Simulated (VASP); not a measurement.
# NiAgF3 (Pm-3m) in VASP: a series of runs, part 2 of 2

VASP 6.6.1. Earlier steps stand in the parts before.

## Step 3: Single point, r2SCAN, collinear spin, ferromagnetic start

This run uses another cell than the first one, of 12.32 Å³/atom.

Input file POSCAR:

```
NiAgF3
1.0
    3.9494538732      0.0000000000      0.0000000000
    0.0000000000      3.9494538732      0.0000000000
    0.0000000000      0.0000000000      3.9494538732
Ni Ag F
1 1 3
Direct
    0.0000000000      0.0000000000      0.0000000000
    0.5000000000      0.5000000000      0.5000000000
    0.5000000000      0.0000000000      0.0000000000
    0.0000000000      0.5000000000      0.0000000000
    0.0000000000      0.0000000000      0.5000000000
```

Input file INCAR.step1:

```
SYSTEM = NiAgF3
PREC = Accurate
ENCUT = 520
ISMEAR = 0
SIGMA = 0.02
LREAL = .False.
LASPH = .True.
NELM = 150
ISPIN = 2
MAGMOM = 1.92 0 0 0 0
LMAXMIX = 4
NBANDS = 33
GGA = PE
ALGO = Normal
EDIFF = 1E-4
LWAVE = .True.
LCHARG = .False.
```

Input file INCAR.step2:

```
SYSTEM = NiAgF3
PREC = Accurate
ENCUT = 520
EDIFF = 1E-6
ISMEAR = 0
SIGMA = 0.02
LREAL = .False.
LASPH = .True.
NELM = 150
ALGO = Normal
ISIF = 2
LWAVE = .False.
LCHARG = .False.
ISPIN = 2
MAGMOM = 1.92 0 0 0 0
LORBIT = 11
LMAXMIX = 4
METAGGA = R2SCAN
LMIXTAU = .True.
NBANDS = 33
ISTART = 1
```

Input file KPOINTS:

```
regular mesh
0
Gamma
  8 8 8
  0 0 0
```

Potentials or basis: VASP PAW PBE potentials, release 64 (Ni, Ag, F).

The run is started by

```bash
$ cat potpaw_PBE.64/Ni/POTCAR potpaw_PBE.64/Ag/POTCAR potpaw_PBE.64/F/POTCAR > POTCAR
$ cp INCAR.step1 INCAR
$ mpirun -np 1 vasp_std > vasp.out
$ cp INCAR.step2 INCAR
$ mpirun -np 1 vasp_std > vasp.out
```

OUTCAR:

```text
SYSTEM = NiAgF3
   PREC = Accurate
   ENCUT = 520
   EDIFF = 1E-6
   ISMEAR = 0
   LREAL = .False.
   LASPH = .True.
   NELM = 150
   ISIF = 2
   ISPIN = 2
   LORBIT = 11
   METAGGA = R2SCAN
   ISTART = 1

 ion  position               nearest neighbor table
   1  0.000  0.000  0.000-   3 1.97   4 1.97   5 1.97   5 1.97   4 1.97   3 1.97
   2  0.500  0.500  0.500-
   3  0.500  0.000  0.000-   1 1.97   1 1.97
   4  0.000  0.500  0.000-   1 1.97   1 1.97
   5  0.000  0.000  0.500-   1 1.97   1 1.97
[... 1963 lines left out ...]
     3.949453873  0.000000000  0.000000000     0.253199564  0.000000000  0.000000000
     0.000000000  3.949453873  0.000000000     0.000000000  0.253199564  0.000000000
     0.000000000  0.000000000  3.949453873     0.000000000  0.000000000  0.253199564

 POSITION                                       TOTAL-FORCE (eV/Angst)
 -----------------------------------------------------------------------------------
      0.00000      0.00000      0.00000         0.000000      0.000000      0.000000
      1.97473      1.97473      1.97473         0.000000      0.000000      0.000000
      1.97473      0.00000      0.00000         0.000000      0.000000      0.000000
      0.00000      1.97473      0.00000         0.000000      0.000000      0.000000
      0.00000      0.00000      1.97473         0.000000      0.000000      0.000000
 -----------------------------------------------------------------------------------
    total drift:                                0.000000     -0.000000      0.000000

  FREE ENERGIE OF THE ION-ELECTRON SYSTEM (eV)
  ---------------------------------------------------
  free  energy   TOTEN  =       -51.4808527330 eV

  energy  without entropy=      -51.4808527330  energy(sigma->0) =      -51.48085273

 total charge

# of ion       s       p       d       tot
------------------------------------------
    1        0.299   0.413   8.140   8.852
    2        0.083   0.058   9.446   9.587
    3        1.739   4.380   0.000   6.119
    4        1.739   4.380   0.000   6.119
    5        1.739   4.380   0.000   6.119
--------------------------------------------------
tot          5.599  13.611  17.586  36.796

 magnetization (x)

# of ion       s       p       d       tot
------------------------------------------
    1        0.014   0.013   1.774   1.801
    2       -0.001  -0.000  -0.000  -0.001
    3        0.006   0.058   0.000   0.064
    4        0.006   0.058   0.000   0.064
    5        0.006   0.058   0.000   0.064
--------------------------------------------------
tot          0.031   0.186   1.773   1.990
```

OUTCAR.step1:

```text
SYSTEM = NiAgF3
   PREC = Accurate
   ENCUT = 520
   ISMEAR = 0
   LREAL = .False.
   LASPH = .True.
[... 1982 lines left out ...]
      1.97473      0.00000      0.00000         0.000000      0.000000      0.000000
      0.00000      1.97473      0.00000         0.000000      0.000000      0.000000
      0.00000      0.00000      1.97473         0.000000      0.000000      0.000000
 -----------------------------------------------------------------------------------
    total drift:                                0.000000     -0.000000      0.000000

  FREE ENERGIE OF THE ION-ELECTRON SYSTEM (eV)
  ---------------------------------------------------
  free  energy   TOTEN  =       -20.3488532124 eV

  energy  without entropy=      -20.3488532124  energy(sigma->0) =      -20.34885321
```

OSZICAR.step1:

```text
N       E                     dE             d eps       ncg     rms          rms(c)
DAV:   1     0.391132174685E+03    0.39113E+03   -0.20892E+04  4628   0.140E+03
DAV:   2     0.979176914969E+01   -0.38134E+03   -0.35260E+03  4895   0.366E+02
DAV:   3    -0.230912699682E+02   -0.32883E+02   -0.32357E+02  5292   0.116E+02
DAV:   4    -0.236084829801E+02   -0.51721E+00   -0.51662E+00  5101   0.149E+01
DAV:   5    -0.236179610798E+02   -0.94781E-02   -0.94774E-02  5608   0.205E+00    0.190E+01
DAV:   6    -0.223532961450E+02    0.12647E+01   -0.47931E+01  6068   0.585E+01    0.309E+01
DAV:   7    -0.203395647267E+02    0.20137E+01   -0.11556E+01  5413   0.740E+01    0.995E+00
DAV:   8    -0.203834508753E+02   -0.43886E-01   -0.11298E+00  5094   0.885E+00    0.612E+00
DAV:   9    -0.203447078652E+02    0.38743E-01   -0.15048E-01  5888   0.590E+00    0.211E+00
DAV:  10    -0.203500597280E+02   -0.53519E-02   -0.22483E-02  5735   0.160E+00    0.834E-01
DAV:  11    -0.203486578984E+02    0.14018E-02   -0.51814E-03  5592   0.100E+00    0.296E-01
DAV:  12    -0.203488424471E+02   -0.18455E-03   -0.81342E-04  5367   0.290E-01    0.811E-02
DAV:  13    -0.203488532124E+02   -0.10765E-04   -0.60361E-05  2632   0.864E-02
   1 F= -.20348853E+02 E0= -.20348853E+02  d E =-.129837E-39  mag=     1.9997
```

Wall time 11 min (1 thread of Intel Xeon 8259CL, shared host); peak memory 0.27 GiB.

Results:

```yaml
Free_energy: -51.4809 eV
Pressure: -0.3 GPa
Band_gap_on_the_k_mesh: 1.25 eV (least direct gap 2.20 eV)
Net_moment: 2.00 μB per cell
Site_moments: Ni +1.80; Ag -0.00; F +0.06 μB
Valence_electrons_inside_the_program's_atomic_spheres: Ni 8.85; Ag 9.59; F 6.12
```

Caveat: the PAW data sets were made with another functional, which shifts forces and pressure a little; a cell with one magnetic atom can't hold antiferromagnetic order, which such compounds often take. A k mesh can miss the band edges.
